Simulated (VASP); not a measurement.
# ZnAg (Pm-3m) in VASP: notebook

ZnAg is run at these levels: PBEsol; tasks: single point, vibrations by perturbation theory.

Program: VASP 6.6.1. These are calculated values, not measurements. Logs are shortened: lines on timing, memory, paths and dates and some standing lists are left out, and cuts for length are marked.

**1. The cell of the first run**

Symmetry: Pm-3m, No. 221, cubic system. The conventional cell has a = 3.116 Å, b = 3.116 Å, c = 3.116 Å, α = 90.00°, β = 90.00°, γ = 90.00°. Within 3.6 Å of Zn (site symmetry m-3m) lie 8 Ag at 2.70 Å and 6 Zn at 3.12 Å. Ag (site symmetry m-3m) has 8 Zn at 2.70 Å and 6 Ag at 3.12 Å within 3.6 Å.

**2. Single point, PBEsol**

The input, POSCAR:

```
ZnAg
1.0
    3.1163764219      0.0000000000      0.0000000000
    0.0000000000      3.1163764219      0.0000000000
    0.0000000000      0.0000000000      3.1163764219
Zn Ag
1 1
Direct
    0.5000000000      0.5000000000      0.5000000000
    0.0000000000      0.0000000000      0.0000000000
```

The input, INCAR.step1:

```
SYSTEM = ZnAg
  PREC = Accurate
  ENCUT = 520
  EDIFF = 1E-6
  ISMEAR = 0
  SIGMA = 0.1
  LREAL = .False.
  LASPH = .True.
  NELM = 80
  ALGO = Normal
  ISIF = 2
  LWAVE = .False.
  LCHARG = .True.
  LMAXMIX = 4
  GGA = PS
  NBANDS = 18
```

The input, KPOINTS.step1:

```
regular mesh
0
Gamma
  14 14 14
  0 0 0
```

The input, INCAR.step2:

```
SYSTEM = ZnAg
  PREC = Accurate
  ENCUT = 520
  EDIFF = 1E-6
  ISMEAR = -5
  SIGMA = 0.1
  LREAL = .False.
  LASPH = .True.
  NELM = 80
  ALGO = Normal
  ISIF = 2
  LWAVE = .False.
  LCHARG = .False.
  LMAXMIX = 4
  GGA = PS
  LORBIT = 11
  NEDOS = 2001
  ICHARG = 11
```

The input, KPOINTS.step2:

```
regular mesh
0
Gamma
  21 21 21
  0 0 0
```

Potentials or basis: VASP PAW PBE potentials, release 64 (Zn, Ag).

Launch:

```bash
cat potpaw_PBE.64/Zn/POTCAR potpaw_PBE.64/Ag/POTCAR > POTCAR
cp INCAR.step1 INCAR
cp KPOINTS.step1 KPOINTS
mpirun -np 1 vasp_std > vasp.out
cp INCAR.step2 INCAR
cp KPOINTS.step2 KPOINTS
mpirun -np 1 vasp_std > vasp.out
```

OUTCAR:

```text
SYSTEM = ZnAg
   PREC = Accurate
   ENCUT = 520
   EDIFF = 1E-6
   ISMEAR = -5
   LREAL = .False.
   LASPH = .True.
   NELM = 80
   ISIF = 2
   GGA = PS
   LORBIT = 11
   ICHARG = 11

 ion  position               nearest neighbor table
   1  0.500  0.500  0.500-   2 2.70   2 2.70   2 2.70   2 2.70   2 2.70   2 2.70   2 2.70   2 2.70

   2  0.000  0.000  0.000-   1 2.70   1 2.70   1 2.70   1 2.70   1 2.70   1 2.70   1 2.70   1 2.70

  LATTYP: Found a simple cubic cell.
 ALAT       =     3.1163764219

  Lattice vectors:

 A1 = (   3.1163764219,   0.0000000000,   0.0000000000)
 A2 = (   0.0000000000,   3.1163764219,   0.0000000000)
 A3 = (   0.0000000000,   0.0000000000,   3.1163764219)

Analysis of symmetry for initial positions (statically):
=====================================================================
 Subroutine PRICEL returns:
 Original cell was already a primitive cell.

 Routine SETGRP: Setting up the symmetry group for a
 simple cubic supercell.

 Subroutine GETGRP returns: Found 48 space group operations
 (whereof 48 operations were pure point group operations)
 out of a pool of 48 trial point group operations.

The static configuration has the point symmetry O_h .

Analysis of symmetry for dynamics (positions and initial velocities):
=====================================================================
 Subroutine PRICEL returns:
 Original cell was already a primitive cell.

 Routine SETGRP: Setting up the symmetry group for a
 simple cubic supercell.

 Subroutine GETGRP returns: Found 48 space group operations
 (whereof 48 operations were pure point group operations)
 out of a pool of 48 trial point group operations.

The dynamic configuration has the point symmetry O_h .

 Subroutine INISYM returns: Found 48 space group operations
 (whereof 48 operations are pure point group operations),
 and found     1 'primitive' translations

----------------------------------------------------------------------------------------

                                     Primitive cell

  volume of cell :      30.2656

  direct lattice vectors                    reciprocal lattice vectors
     3.116376422  0.000000000  0.000000000     0.320885498  0.000000000  0.000000000
     0.000000000  3.116376422  0.000000000     0.000000000  0.320885498  0.000000000
     0.000000000  0.000000000  3.116376422     0.000000000  0.000000000  0.320885498

  length of vectors
     3.116376422  3.116376422  3.116376422     0.320885498  0.320885498  0.320885498

  position of ions in fractional coordinates (direct lattice)
     0.500000000  0.500000000  0.500000000
     0.000000000  0.000000000  0.000000000

  ion indices of the primitive-cell ions
   primitive index   ion index
                 1           1
                 2           2

----------------------------------------------------------------------------------------

 KPOINTS: regular mesh

Automatic generation of k-mesh.
 Grid dimensions read from file:
 generate k-points for:   21   21   21

 Generating k-lattice:

  Cartesian coordinates                     Fractional coordinates (reciprocal lattice)
     0.015280262  0.000000000  0.000000000     0.047619048  0.000000000  0.000000000
     0.000000000  0.015280262  0.000000000     0.000000000  0.047619048  0.000000000
     0.000000000  0.000000000  0.015280262     0.000000000  0.000000000  0.047619048

  Length of vectors
     0.015280262  0.015280262  0.015280262

  Shift w.r.t. Gamma in fractional coordinates (k-lattice)
     0.000000000  0.000000000  0.000000000

 TETIRR: Found   4601 inequivalent tetrahedra from    55566

 Subroutine IBZKPT returns following result:
 ===========================================

 Found    286 irreducible k-points:

 Following reciprocal coordinates:
            Coordinates               Weight
  0.000000  0.000000  0.000000      1.000000
  0.047619  0.000000  0.000000      6.000000
  0.095238  0.000000  0.000000      6.000000
  0.142857  0.000000  0.000000      6.000000
  0.190476  0.000000  0.000000      6.000000
  0.238095  0.000000  0.000000      6.000000
[... 16 lines left out ...]
  0.142857  0.095238  0.000000     24.000000
  0.190476  0.095238  0.000000     24.000000
 [... further k-points ...]
   k-points           NKPTS =    286   k-points in BZ     NKDIM =    286   number of bands    NBANDS=     15
   number of dos      NEDOS =   2001   number of ions     NIONS =      2
   total plane-waves  NPLWV =  13824
   dimension x,y,z NGX =    24 NGY =   24 NGZ =   24
   dimension x,y,z NGXF=    48 NGYF=   48 NGZF=   48
   ions per type =               1   1
   NGX,Y,Z   is equivalent  to a cutoff of  12.80, 12.80, 12.80 a.u.
   NGXF,Y,Z  is equivalent  to a cutoff of  25.61, 25.61, 25.61 a.u.
 SYSTEM =  ZnAg
   PREC   = accura    normal or accurate (medium, high low for compatibility)
   ISTART =      0    job   : 0-new  1-cont  2-samecut
   ICHARG =     11    charge: 1-file 2-atom 10-const
   ISPIN  =      1    spin polarized calculation?
   LNONCOLLINEAR =      F non collinear calculations
   LSORBIT =      F    spin-orbit coupling
   LASPH  =      T    aspherical Exc in radial PAW
   ENCUT  =  520.0 eV  38.22 Ry    6.18 a.u.   5.79  5.79  5.79*2*pi/ulx,y,z
   NELM   =     80;   NELMIN=  2; NELMDL=  0     # of ELM steps
   EDIFF  = 0.1E-05   stopping-criterion for ELM
   LREAL  =      F    real-space projection
   EDIFFG = 0.1E-04   stopping-criterion for IOM
   NSW    =      0    number of steps for IOM
   IBRION =     -1    ionic relax: 0-MD 1-quasi-New 2-CG
   NFREE  =      0    steps in history (QN), initial steepest desc. (CG)
   ISIF   =      2    stress and relaxation
   ISYM   =      2    0-nonsym 1-usesym 2-fastsym
   POTIM  = 0.5000    time-step for ionic-motion
   TEBEG  =    0.0;   TEEND  =   0.0 temperature during run
   PSTRESS=    0.0 pullay stress
   NELECT =      23.0000    total number of electrons
   NUPDOWN=      -1.0000    fix difference up-down
   EMIN   =  10.00;   EMAX   =-10.00  energy-range for DOS
   EFERMI =   0.00;   METHOD = LEGACY
   ISMEAR =    -5;   SIGMA  =   0.10  broadening in eV -4-tet -1-fermi 0-gaus
   EFERMI_NEDOS =   21; number of points for ismear=-14 and -15
   IALGO  =     38    algorithm
   IMIX   =      4    mixing-type and parameters
     AMIX     =   0.40;   BMIX     =  1.00
     AMIX_MAG =   1.60;   BMIX_MAG =  1.00
  volume/ion in A,a.u.               =      15.13       102.12
  Fermi-wavevector in a.u.,A,eV,Ry     =   1.493944  2.823144 30.366400  2.231867
  Thomas-Fermi vector in A             =   2.606280
   LORBIT       =     11    0 simple, 1 ext, 2 COOP (PROOUT), +10 PAW based schemes
   GGA     = PS    functional components
   LHFCALC =     F    Hartree Fock is set to
   AEXX    =    0.0000 exact exchange contribution
   IVDW    =     0    specifies the selected vdW correction
   LEPSILON=     F    determine dielectric tensor
   LRPA    =     F    only Hartree local field effects (RPA)
 non-spin polarized calculation
 Fermi weights with tetrahedron method with Bloechl corrections
  energy-cutoff  :      520.00
  volume of cell :       30.27
 maximum number of plane-waves:       840
 NGX is ok and might be reduce to    24

 number of electron      22.9999972 magnetization

 Free energy of the ion-electron system (eV)
  ---------------------------------------------------
  ext. energy  EPLUGINS =         0.00000000
  ---------------------------------------------------
  free energy    TOTEN  =        -5.02022000 eV

  energy without entropy =       -5.02022000  energy(sigma->0) =       -5.02022000

 E-fermi :   6.6077     XC(G=0): -12.4585

 val. band max:        6.6403481878   @ k =   0.4762   0.3810   0.3333
 cond. band min:       6.6131916493   @ k =   0.3333   0.2381   0.0000
 fundamental gap:     -0.0271565384
 Fermi energy:         6.6076554549

 k-point     1 :       0.0000    0.0000    0.0000
  band No.  band energies     occupation
      1      -3.1826      2.00000
      2      -1.4419      2.00000
      3      -1.4419      2.00000
      4      -0.7712      2.00000
      5      -0.7712      2.00000
      6      -0.7712      2.00000
      7       1.0340      2.00000
      8       1.0340      2.00000
      9       2.2254      2.00000
     10       2.2254      2.00000
     11       2.2254      2.00000
     12      12.0012      0.00000
     13      12.0012      0.00000
     14      12.0012      0.00000
     15      17.3932      0.00000

 k-point     2 :       0.0476    0.0000    0.0000
  band No.  band energies     occupation
      1      -3.1439      2.00000
      2      -1.4338      2.00000
      3      -1.4306      2.00000
      4      -0.7718      2.00000
      5      -0.7718      2.00000
      6      -0.7679      2.00000
      7       1.0279      2.00000
      8       1.0429      2.00000
      9       2.2033      2.00000
     10       2.2033      2.00000
     11       2.2221      2.00000
     12      11.6638      0.00000
     13      12.0678      0.00000
     14      12.0678      0.00000
     15      17.5171      0.00000

 k-point     3 :       0.0952    0.0000    0.0000
  band No.  band energies     occupation
      1      -3.0286      2.00000
      2      -1.4098      2.00000
      3      -1.3975      2.00000
      4      -0.7736      2.00000
      5      -0.7736      2.00000
      6      -0.7581      2.00000
      7       1.0097      2.00000
      8       1.0689      2.00000
      9       2.1400      2.00000
     10       2.1400      2.00000
     11       2.2124      2.00000
     12      10.8466      0.00000
     13      12.2647      0.00000
     14      12.2647      0.00000
     15      17.6150      0.00000
[... 343 lines left out ...]
 k-point    23 :       0.1429    0.0952    0.0000
  band No.  band energies     occupation
      1      -2.6935      2.00000
      2      -1.3387      2.00000
      3      -1.3082      2.00000
      4      -0.8085      2.00000
      5      -0.7773      2.00000
      6      -0.7121      2.00000
      7       1.0041      2.00000
      8       1.1129      2.00000
      9       1.9585      2.00000
     10       1.9813      2.00000
     11       2.1903      2.00000
     12      10.0456      0.00000
     13      11.3653      0.00000
     14      12.8251      0.00000
     15      17.8052      0.00000

 k-point    24 :       0.1905    0.0952    0.0000
  band No.  band energies     occupation
      1      -2.4429      2.00000
      2      -1.2923      2.00000
      3      -1.2414      2.00000
      4      -0.8171      2.00000
      5      -0.7771      2.00000
      6      -0.6959      2.00000
      7       0.9747      2.00000
      8       1.1672      2.00000
      9       1.8435      2.00000
     10       1.8807      2.00000
     11       2.1719      2.00000
     12       8.9590      0.00000
     13      11.7439      0.00000
     14      13.2410      0.00000
     15      17.8229      0.00000

 [... further k-points ...]
[... 5 lines left out ...]
  --------------------------------------------------------------------------------------
  -------------------------------------------------------------------------------------
  Total        0.0952491      0.0952491      0.0952491     -0.0000000      0.0000000     -0.0000000
  in kB        5.0422194      5.0422194      5.0422194     -0.0000000      0.0000000     -0.0000000
  external PRESSURE =       5.0422194 kB  Pullay stress =       0.0000000 kB

 VOLUME and BASIS-vectors are now :
 -----------------------------------------------------------------------------
  energy-cutoff  :      520.00
  volume of cell :       30.27
      direct lattice vectors                 reciprocal lattice vectors
     3.116376422  0.000000000  0.000000000     0.320885498  0.000000000  0.000000000
     0.000000000  3.116376422  0.000000000     0.000000000  0.320885498  0.000000000
     0.000000000  0.000000000  3.116376422     0.000000000  0.000000000  0.320885498

 POSITION                                       TOTAL-FORCE (eV/Angst)
 -----------------------------------------------------------------------------------
      1.55819      1.55819      1.55819         0.000000      0.000000      0.000000
      0.00000      0.00000      0.00000         0.000000      0.000000      0.000000
 -----------------------------------------------------------------------------------
    total drift:                               -0.000000      0.000000     -0.000000

  FREE ENERGIE OF THE ION-ELECTRON SYSTEM (eV)
  ---------------------------------------------------
  free  energy   TOTEN  =        -5.0202200020 eV

  energy  without entropy=       -5.0202200020  energy(sigma->0) =       -5.02022000

 total charge

# of ion       s       p       d       tot
------------------------------------------
    1        0.562   0.459   9.746  10.767
    2        0.448   0.401   9.108   9.957
--------------------------------------------------
tot          1.010   0.860  18.854  20.724
```

Wall time 2.2 min (1 thread of AMD EPYC 7R13, shared host); peak memory 0.23 GiB.

Results:

* Valence electrons inside the program's atomic spheres: Zn 10.77; Ag 9.96

Caveat: the PAW data sets were made with another functional, which shifts forces and pressure a little; tetrahedron occupations give inexact forces and stress in metals.

**3. Vibrations by perturbation theory, PBEsol**

The input, INCAR:

```
SYSTEM = ZnAg
ALGO     = Normal         ! electronic algorithm
EDIFF    = 1E-8           ! SCF threshold, eV
ENCUT    = 520            ! plane-wave cutoff, eV
GGA      = PS             ! functional
IBRION   = 8              ! ionic algorithm
ISIF     = 2              ! what is computed and relaxed
ISMEAR   = -1             ! smearing method
LASPH    = .True.         ! aspherical terms in the spheres
LCHARG   = .False.        ! write CHGCAR
LREAL    = .False.        ! projectors in reciprocal space
LWAVE    = .False.        ! write WAVECAR
NELM     = 60             ! most SCF steps
NSW      = 1              ! ionic steps
PREC     = Accurate       ! precision mode
SIGMA    = 0.15           ! smearing width, eV
```

The input, KPOINTS:

```
k-points
0
Gamma
  14 14 14
  0 0 0
```

The input, POSCAR:

```
ZnAg
1.0
    3.1176290039      0.0000000000      0.0000000000
    0.0000000000      3.1176290039      0.0000000000
    0.0000000000      0.0000000000      3.1176290039
Zn Ag
1 1
Direct
    0.5000000000      0.5000000000      0.5000000000
    0.0000000000      0.0000000000      0.0000000000
```

Potentials or basis: VASP PAW PBE potentials, release 64 (Zn, Ag).

Launch:

```bash
cat potpaw_PBE.64/Zn/POTCAR potpaw_PBE.64/Ag/POTCAR > POTCAR
mpirun -np 1 vasp_std > vasp.out
```

OUTCAR:

```text
SYSTEM = ZnAg
   EDIFF = 1E-8
   ENCUT = 520
   GGA = PS
   IBRION = 8
   ISIF = 2
   ISMEAR = -1
   LASPH = .True.
   LREAL = .False.
   NELM = 60
   NSW = 1
   PREC = Accurate

 ion  position               nearest neighbor table
   1  0.500  0.500  0.500-   2 2.70   2 2.70   2 2.70   2 2.70   2 2.70   2 2.70   2 2.70   2 2.70

   2  0.000  0.000  0.000-   1 2.70   1 2.70   1 2.70   1 2.70   1 2.70   1 2.70   1 2.70   1 2.70

  LATTYP: Found a simple cubic cell.
[... 691 lines left out ...]
               1X          1Y          1Z          2X          2Y          2Z
  1X    -3.880854   -0.000000   -0.000000    3.880854    0.000000    0.000000
  1Y     0.000000   -3.880854   -0.000000   -0.000000    3.880854    0.000000
  1Z    -0.000000    0.000000   -3.880854    0.000000   -0.000000    3.880854
  2X     3.967813    0.000000    0.000000   -3.967813   -0.000000    0.000000
  2Y     0.000000    3.967813    0.000000    0.000000   -3.967813   -0.000000
  2Z     0.000000    0.000000    3.967813   -0.000000    0.000000   -3.967813

 Eigenvectors and eigenvalues of the dynamical matrix
 ----------------------------------------------------

   1 f  =    4.847234 THz    30.456068 2PiTHz  161.686317 cm-1    20.046539 meV
             X         Y         Z           dx          dy          dz
      1.558815  1.558815  1.558815     0.785721   -0.000000   -0.000000
      0.000000  0.000000  0.000000    -0.618580    0.000000    0.000000
[... 21 lines left out ...]
   6 f/i=    0.026103 THz     0.164010 2PiTHz    0.870702 cm-1     0.107953 meV
             X         Y         Z           dx          dy          dz
      1.558815  1.558815  1.558815     0.230142   -0.529956    0.220959
      0.000000  0.000000  0.000000     0.292327   -0.673151    0.280662

--------------------------------------------------------------------------------------------------------

 ELASTIC MODULI CONTR FROM IONIC RELAXATION (kBar)
 Direction    XX          YY          ZZ          XY          YZ          ZX
 --------------------------------------------------------------------------------
 XX           0.0000      0.0000      0.0000      0.0000      0.0000      0.0000
 YY           0.0000      0.0000      0.0000      0.0000      0.0000      0.0000
 ZZ           0.0000      0.0000      0.0000      0.0000      0.0000      0.0000
 XY           0.0000      0.0000      0.0000      0.0000      0.0000      0.0000
 YZ           0.0000      0.0000      0.0000      0.0000      0.0000      0.0000
 ZX           0.0000      0.0000      0.0000      0.0000      0.0000      0.0000
 --------------------------------------------------------------------------------
```

Run time: 1.7 min. Hardware: 1 thread of Intel Xeon 6975P-C (Granite Rapids), shared host; peak memory 0.39 GiB.

What came out:

* Highest phonon frequency at Γ: 162 cm⁻¹

Phonon frequencies in cm⁻¹ (negative: imaginary):
```
              q point           frequencies
(0.000, 0.000, 0.000)  -1 -1 -1 162 162 162
```

Caveat: the PAW data sets were made with another functional, which shifts forces and pressure a little.
